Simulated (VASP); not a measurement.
## BaMn2P2: what a Hubbard U does to the moments

Aim: follow the moments of BaMn2P2 as U grows. The starting structure is a measured crystal structure from the Crystallography Open Database. The reference starts from antiferromagnetic moments, in one pattern that fits into this cell.

Program: VASP 6.6.1. Level of theory: Kohn-Sham DFT with plane waves and PAW; PBEsol, PBEsol+U (Mn d 2 eV), PBEsol+U (Mn d 4 eV) and PBEsol+U (Mn d 6 eV). Results are calculated unless marked as measured.

### Step 1. The structure

Symmetry: I4/mmm, No. 139, tetragonal system. The conventional cell has a = 4.037 Å, b = 4.037 Å, c = 13.061 Å, α = 90.00°, β = 90.00°, γ = 90.00°. Nearest to Ba lie 8 P at 3.41 Å. Mn has 4 P at 2.46 Å nearest. Nearest to P lie 4 Mn at 2.46 Å and 4 Ba at 3.41 Å. Farther neighbours are not listed.

### Step 2. Run with PBEsol

PBEsol restores the gradient expansion of exchange and is tuned for the cells of solids.

INCAR

```
SYSTEM = BaMn2P2
PREC = Accurate
ENCUT = 400
EDIFF = 1E-07
NELM = 200
ISMEAR = 0
SIGMA = 0.03
LREAL = .FALSE.
ALGO = Normal
GGA = PS
NBANDS = 31
ISPIN = 2
MAGMOM = 0 4.8 -4.8 0 0
LASPH = .TRUE.
LMAXMIX = 4
LORBIT = 11
LWAVE = .FALSE.
LCHARG = .FALSE.
KPAR = 8
```

POSCAR

```
BaMn2P2
1.0
   -4.0370000000      0.0000000000      0.0000000000
    0.0000000000      4.0370000000      0.0000000000
    2.0185000000     -2.0185000000     -6.5305000000
Ba Mn P
1 2 2
Direct
    0.0000000000      0.0000000000      0.0000000000
    0.2500000000      0.7500000000      0.5000000000
    0.7500000000      0.2500000000      0.5000000000
    0.3570000000      0.3570000000      0.7140000000
    0.6430000000      0.6430000000      0.2860000000
```

KPOINTS

```
Automatic mesh
0
Gamma
6 6 6
0 0 0
```

Potentials, in the order of the species: Ba_sv, Mn_pv and P (PBE family, release 64).

Started as:

```sh
mpirun -np 8 vasp_std
```

Log:

```text
[banner, memory and clock lines left out]
running    8 mpi-ranks, on    1 nodes
 distrk:  each k-point on    1 cores,    8 groups
 distr:  one band on    1 cores,    1 groups

 POSCAR found type information on POSCAR BaMnP
 POSCAR found :  3 types and       5 ions
|                                                                             |
|           W    W    AA    RRRRR   N    N  II  N    N   GGGG   !!!           |
|           W    W   A  A   R    R  NN   N  II  NN   N  G    G  !!!           |
|           W    W  A    A  R    R  N N  N  II  N N  N  G       !!!           |
|           W WW W  AAAAAA  RRRRR   N  N N  II  N  N N  G  GGG   !            |
|           WW  WW  A    A  R   R   N   NN  II  N   NN  G    G                |
|           W    W  A    A  R    R  N    N  II  N    N   GGGG   !!!           |
|                                                                             |
|     For optimal performance we recommend to set                             |
|       NCORE = 2 up to number-of-cores-per-socket                            |
|     NCORE specifies how many cores store one orbital (NPAR=cpu/NCORE).      |
|     This setting can greatly improve the performance of VASP for DFT.       |
|     The default, NCORE=1 might be grossly inefficient on modern             |
|     multi-core architectures or massively parallel machines. Do your        |
|     Unfortunately you need to use the default for GW and RPA                |
|     calculations (for HF NCORE is supported but not extensively tested      |
|     yet).                                                                   |
|                                                                             |

|                                                                             |
|               ----> ADVICE to this user running VASP <----                  |
|                                                                             |
|     You enforced a specific xc type in the INCAR file but a different       |
|     [... a line on the potential file left out ...]
|     I HOPE YOU KNOW WHAT YOU ARE DOING!                                     |
|                                                                             |

 LDA part: xc-table for (Slater+PW92), standard interpolation
 POSCAR, INCAR and KPOINTS ok, starting setup
 FFT: planning ... GRIDC
 FFT: planning ... GRID_SOFT
 FFT: planning ... GRID
 WAVECAR not read
 entering main loop
       N       E                     dE             d eps       ncg     rms          rms(c)
DAV:   1     0.389602770762E+03    0.38960E+03   -0.21185E+04  4080   0.125E+03
DAV:   2    -0.103294019084E+02   -0.39993E+03   -0.38293E+03  4056   0.366E+02
DAV:   3    -0.396251113371E+02   -0.29296E+02   -0.28339E+02  4915   0.102E+02
DAV:   4    -0.405497391880E+02   -0.92463E+00   -0.91843E+00  5003   0.164E+01
DAV:   5    -0.405762685431E+02   -0.26529E-01   -0.26516E-01  5060   0.262E+00    0.238E+01
DAV:   6    -0.445114904123E+02   -0.39352E+01   -0.89027E+01  5034   0.699E+01    0.361E+01
DAV:   7    -0.361252539485E+02    0.83862E+01   -0.53373E+01  4654   0.589E+01    0.109E+01
DAV:   8    -0.366059031550E+02   -0.48065E+00   -0.42304E+00  4477   0.108E+01    0.511E+00
DAV:   9    -0.365491345145E+02    0.56769E-01   -0.63114E-01  5038   0.580E+00    0.296E+00
DAV:  10    -0.365647246319E+02   -0.15590E-01   -0.34328E-01  5358   0.421E+00    0.156E+00
DAV:  11    -0.365637913164E+02    0.93332E-03   -0.34790E-02  4161   0.133E+00    0.869E-01
DAV:  12    -0.365638245395E+02   -0.33223E-04   -0.14133E-02  5213   0.933E-01    0.220E-01
DAV:  13    -0.365638228010E+02    0.17385E-05   -0.30197E-03  4704   0.364E-01    0.756E-02
DAV:  14    -0.365638524543E+02   -0.29653E-04   -0.18260E-04  4524   0.880E-02    0.522E-02
DAV:  15    -0.365638602301E+02   -0.77758E-05   -0.26470E-05  4364   0.401E-02    0.203E-02
DAV:  16    -0.365638616288E+02   -0.13987E-05   -0.15930E-05  5285   0.269E-02    0.509E-03
DAV:  17    -0.365638614433E+02    0.18550E-06   -0.14301E-06  4083   0.765E-03    0.345E-03
DAV:  18    -0.365638614061E+02    0.37225E-07   -0.27516E-07  3821   0.336E-03
   1 F= -.36563861E+02 E0= -.36563813E+02  d E =-.968939E-04  mag=     0.0000
```

It took 18 s on 8 MPI ranks of Intel Xeon Platinum 8559C (Emerald Rapids), shared host; peak memory 2.4 GiB.

The logs omit lines about the potential files and the build; timing stands in the text.

From OUTCAR (step 2):

```text
ion  position               nearest neighbor table
   1  0.000  0.000  0.000-   5 3.41   5 3.41   5 3.41   4 3.41   5 3.41   4 3.41   4 3.41   4 3.41
                             3 3.84   2 3.84   3 3.84   2 3.84   3 3.84   3 3.84   2 3.84   2 3.84
   2  0.250  0.750  0.500-   4 2.46   4 2.46   5 2.46   5 2.46   3 2.85   3 2.85   3 2.85   3 2.85
                             1 3.84   1 3.84   1 3.84   1 3.84
   3  0.750  0.250  0.500-   4 2.46   4 2.46   5 2.46   5 2.46   2 2.85   2 2.85   2 2.85   2 2.85
                             1 3.84   1 3.84   1 3.84   1 3.84
   4  0.357  0.357  0.714-   2 2.46   3 2.46   2 2.46   3 2.46   1 3.41   1 3.41   1 3.41   1 3.41

  LATTYP: Found a body centered tetragonal cell.
 ALAT       =     4.0370000000
 C/A-ratio  =     3.2353232598

 Subroutine GETGRP returns: Found 16 space group operations
 (whereof 16 operations were pure point group operations)

The static configuration has the point symmetry D_4h.

 Found     30 irreducible k-points:

   k-points           NKPTS =     30   k-points in BZ     NKDIM =     30   number of bands    NBANDS=     31

   dimension x,y,z NGX =    28 NGY =   28 NGZ =   48
   dimension x,y,z NGXF=    56 NGYF=   56 NGZF=   96

   ENCUT  =  400.0 eV  29.40 Ry    5.42 a.u.   6.58  6.58 11.62*2*pi/ulx,y,z

   NELECT =      46.0000    total number of electrons

 k-points in reciprocal lattice and weights: Automatic mesh
   0.00000000  0.00000000  0.00000000       0.005
   0.16666667  0.00000000  0.00000000       0.037
   0.33333333  0.00000000  0.00000000       0.037
   0.50000000  0.00000000  0.00000000       0.019
   0.16666667  0.16666667  0.00000000       0.037
   0.33333333  0.16666667  0.00000000       0.074
   0.50000000  0.16666667  0.00000000       0.074
  -0.33333333  0.16666667 -0.00000000       0.074
  -0.16666667  0.16666667  0.00000000       0.019
[...]
0.16666667  0.16666667  0.33333333       0.019
   0.00000000  0.00000000  0.50000000       0.005

 average (electrostatic) potential at core
       1 -34.6342       2 -69.1159       3 -69.1159       4 -82.6668       5 -82.6668

 E-fermi :   5.4495

 spin component 1
 k-point     1 :       0.0000    0.0000    0.0000
  band No.  band energies     occupation
    ...
     19       3.0188      1.00000
     20       3.2385      1.00000
     21       5.2853      1.00000
     22       5.2853      1.00000
     23       5.4259      0.86760
     24       5.7660      0.00000
     25       5.8015      0.00000
     26       6.7848      0.00000
     27       7.4544      0.00000
     28       7.7777      0.00000
    ...

 k-point     2 :       0.1667    0.0000    0.0000
  band No.  band energies     occupation
    ...
     19       3.2689      1.00000
     20       3.3276      1.00000
     21       4.5810      1.00000
     22       5.1382      1.00000
     23       5.2369      1.00000
     24       5.9073      0.00000
     25       6.1515      0.00000
     26       6.7756      0.00000
     27       7.3449      0.00000
     28       7.6035      0.00000
    ...

 k-point     3 :       0.3333    0.0000    0.0000
  band No.  band energies     occupation
    ...
     19       3.2930      1.00000
     20       3.6896      1.00000
     21       3.9839      1.00000
     22       4.7706      1.00000
     23       4.8320      1.00000
     24       5.9921      0.00000
     25       6.2330      0.00000
     26       6.7798      0.00000
     27       7.2654      0.00000
     28       7.2986      0.00000
    ...

 k-point     4 :       0.5000    0.0000    0.0000
  band No.  band energies     occupation
    ...
     19       3.1533      1.00000
     20       3.7338      1.00000
     21       3.9913      1.00000
     22       4.4762      1.00000
     23       4.7362      1.00000
     24       5.8842      0.00000
     25       6.3240      0.00000
     26       6.6379      0.00000
     27       7.0773      0.00000
     28       7.4600      0.00000
    ...

 k-point     5 :       0.1667    0.1667    0.0000
  band No.  band energies     occupation
    ...
     19       3.0133      1.00000
     20       3.4014      1.00000
     21       4.4294      1.00000
     22       4.7692      1.00000
     23       5.0882      1.00000
     24       5.8944      0.00000
     25       6.3486      0.00000
     26       6.7960      0.00000
     27       7.0686      0.00000
     28       7.4565      0.00000
    ...

 k-point     6 :       0.3333    0.1667    0.0000
  band No.  band energies     occupation
    ...
     19       3.2262      1.00000
     20       3.5078      1.00000
     21       3.9104      1.00000
     22       4.4322      1.00000
     23       4.7468      1.00000
     24       5.9802      0.00000
     25       6.2728      0.00000
     26       6.6351      0.00000
     27       7.0209      0.00000
     28       7.2586      0.00000
    ...

  Total       -4.9065854     -4.9065854     -4.5451408      0.0000000      0.0000000     -0.0000000
  in kB      -73.8628416    -73.8628416    -68.4217211      0.0000000      0.0000000     -0.0000000
  external PRESSURE =     -72.0491348 kB  Pullay stress =       0.0000000 kB

  energy-cutoff  :      400.00
  volume of cell :      106.43
      direct lattice vectors                 reciprocal lattice vectors
    -4.037000000  0.000000000  0.000000000    -0.247708695  0.000000000 -0.076563816
     0.000000000  4.037000000  0.000000000     0.000000000  0.247708695 -0.076563816
     2.018500000 -2.018500000 -6.530500000     0.000000000  0.000000000 -0.153127632

 POSITION                                       TOTAL-FORCE (eV/Angst)
 -----------------------------------------------------------------------------------
      0.00000      0.00000      0.00000         0.000000     -0.000000     -0.000000
      0.00000      2.01850     -3.26525        -0.000000      0.000000     -0.000000
     -2.01850      0.00000     -3.26525        -0.000000      0.000000     -0.000000
      0.00000      0.00000     -4.66278         0.000000     -0.000000      0.986750
     -2.01850      2.01850     -1.86772         0.000000     -0.000000     -0.986750
 -----------------------------------------------------------------------------------
    total drift:                               -0.000000      0.000000     -0.000000

  FREE ENERGIE OF THE ION-ELECTRON SYSTEM (eV)
  ---------------------------------------------------
  free  energy   TOTEN  =       -36.5638614061 eV

  energy  without entropy=      -36.5637645122  energy(sigma->0) =      -36.56381296

 total charge
# of ion       s       p       d       tot
------------------------------------------
    1        2.004   5.582   0.310   7.896
    2        0.289   6.266   5.011  11.565
    3        0.289   6.266   5.011  11.565
    4        1.022   1.469   0.000   2.492
    5        1.022   1.469   0.000   2.492
--------------------------------------------------
tot          4.626  21.052  10.331  36.009

 magnetization (x)
# of ion       s       p       d       tot
------------------------------------------
    1        0.000   0.000   0.000   0.000
    2        0.038   0.051   3.278   3.367
    3       -0.038  -0.051  -3.278  -3.367
    4        0.000   0.000   0.000   0.000
    5        0.000   0.000   0.000   0.000
--------------------------------------------------
tot          0.000   0.000   0.000   0.000

[... 1 further part left out ...]
```

The PAW data sets were made with PBE, which is usual practice but a small mismatch for other functionals. At this level the cell is under a tension of 7.2 GPa, so at these settings it is away from equilibrium.

PBEsol: the moments inside the Mn spheres have a mean size of 3.37 μB, and the cell carries 0.00 μB, with a gap of 0.06 eV on the mesh.

### Step 3. Run with PBEsol+U (Mn d 2 eV)

The U is chosen by hand, not computed for this crystal, and pushes the named shell towards whole occupations. Against step 2 the input has LDAU = .TRUE., LDAUTYPE = 2, LDAUL = -1 2 -1, LDAUU = 0 2 0, LDAUJ = 0 0 0 and LDAUPRINT = 1.

Edit INCAR of step 2 so:

```diff
@@ -13,2 +13,8 @@
 MAGMOM = 0 4.8 -4.8 0 0
+LDAU = .TRUE.
+LDAUTYPE = 2
+LDAUL = -1 2 -1
+LDAUU = 0 2 0
+LDAUJ = 0 0 0
+LDAUPRINT = 1
 LASPH = .TRUE.
```

POSCAR is that of step 2.

KPOINTS is that of step 2.

Started as:

```sh
mpirun -np 8 vasp_std
```

Log:

```text
[banner, memory and clock lines left out]
running    8 mpi-ranks, on    1 nodes
[...]
[... a notice as in an earlier step ...]

 [... a notice as in an earlier step ...]

 LDA part: xc-table for (Slater+PW92), standard interpolation
 POSCAR, INCAR and KPOINTS ok, starting setup
[...]
entering main loop
       N       E                     dE             d eps       ncg     rms          rms(c)
DAV:   1     0.393414918757E+03    0.39341E+03   -0.21199E+04  4080   0.125E+03
DAV:   2    -0.700796843265E+01   -0.40042E+03   -0.38372E+03  4049   0.366E+02
DAV:   3    -0.363757984105E+02   -0.29368E+02   -0.28519E+02  4976   0.102E+02
DAV:   4    -0.372436607028E+02   -0.86786E+00   -0.86349E+00  4980   0.161E+01
[...]
DAV:  17    -0.341366356870E+02   -0.75404E-06   -0.26738E-06  4597   0.177E-02    0.699E-03
DAV:  18    -0.341366358257E+02   -0.13865E-06   -0.69633E-07  3884   0.459E-03    0.275E-03
DAV:  19    -0.341366357486E+02    0.77058E-07   -0.22533E-07  3561   0.425E-03
   1 F= -.34136636E+02 E0= -.34136636E+02  d E =-.288345E-14  mag=     0.0000
```

Wall time 28 s (8 MPI ranks); peak memory 2.5 GiB; 3.6 min of CPU time.

From OUTCAR (step 3):

```text
  Total       -0.9879607     -0.9879607     -1.4185897      0.0000000     -0.0000000     -0.0000000
  in kB      -14.8725808    -14.8725808    -21.3551908      0.0000000     -0.0000000     -0.0000000
  external PRESSURE =     -17.0334508 kB  Pullay stress =       0.0000000 kB

 POSITION                                       TOTAL-FORCE (eV/Angst)
 -----------------------------------------------------------------------------------
      0.00000      0.00000      0.00000        -0.000000      0.000000      0.000000
      0.00000      2.01850     -3.26525         0.000000      0.000000      0.000000
     -2.01850      0.00000     -3.26525         0.000000     -0.000000      0.000000
      0.00000      0.00000     -4.66278         0.000000     -0.000000      0.107491
     -2.01850      2.01850     -1.86772        -0.000000      0.000000     -0.107491
 -----------------------------------------------------------------------------------
    total drift:                               -0.000000      0.000000     -0.000000

  FREE ENERGIE OF THE ION-ELECTRON SYSTEM (eV)
  ---------------------------------------------------
  free  energy   TOTEN  =       -34.1366357486 eV

  energy  without entropy=      -34.1366357486  energy(sigma->0) =      -34.13663575

 magnetization (x)
# of ion       s       p       d       tot
------------------------------------------
    1        0.000   0.000   0.000   0.000
    2        0.044   0.061   3.801   3.906
    3       -0.044  -0.061  -3.801  -3.906
    4        0.000   0.000   0.000   0.000
    5        0.000   0.000   0.000   0.000
--------------------------------------------------
tot          0.000   0.000   0.000   0.000

[... 2 parts as in an earlier step ...]

[... 1 further part left out ...]
[key lines of the parts left out:]
E-fermi :   5.4601
```

PBEsol+U (Mn d 2 eV): the moments inside the Mn spheres have a mean size of 3.91 μB, and the cell carries 0.00 μB, with a gap of 0.31 eV on the mesh.

### Step 4. Run with PBEsol+U (Mn d 4 eV)

Against step 2 the input has LDAU = .TRUE., LDAUTYPE = 2, LDAUL = -1 2 -1, LDAUU = 0 4 0, LDAUJ = 0 0 0 and LDAUPRINT = 1.

Edit INCAR of step 3 so:

```diff
@@ -16,3 +16,3 @@
 LDAUL = -1 2 -1
-LDAUU = 0 2 0
+LDAUU = 0 4 0
 LDAUJ = 0 0 0
```

POSCAR is that of step 3.

KPOINTS is that of step 3.

Started as:

```sh
mpirun -np 8 vasp_std
```

Log:

```text
[... set-up lines as in an earlier step ...]
 entering main loop
       N       E                     dE             d eps       ncg     rms          rms(c)
DAV:   1     0.397090902108E+03    0.39709E+03   -0.21213E+04  4080   0.125E+03
DAV:   2    -0.389790198601E+01   -0.40099E+03   -0.38468E+03  4027   0.367E+02
DAV:   3    -0.332708729998E+02   -0.29373E+02   -0.28571E+02  4992   0.103E+02
DAV:   4    -0.341391941534E+02   -0.86832E+00   -0.86388E+00  4957   0.163E+01
[...]
DAV:  16    -0.322914534658E+02   -0.82242E-06   -0.10726E-06  4105   0.802E-03    0.375E-03
DAV:  17    -0.322914533553E+02    0.11043E-06   -0.23960E-07  3670   0.249E-03    0.187E-03
DAV:  18    -0.322914533799E+02   -0.24566E-07   -0.50492E-08  2901   0.177E-03
   1 F= -.32291453E+02 E0= -.32291453E+02  d E =-.197107E-16  mag=     0.0000
```

Elapsed: 21 s, on 8 MPI ranks; peak memory 2.5 GiB; 2.6 min of CPU time.

(Part 1 of 2 ends here.)

[Lines on the potential files, build, host, timing and source positions are cut from VASP's logs without a mark.]

[Logs are printed without paths, hosts, clocks, repeated set-up lines and the standing remarks that a program may print on its own settings, such as how far it seeks lower states.]

[Hosts, paths, dates, database ids (printed as entryN), source tags and the programs' standing remarks are cut or masked in the printed files.]
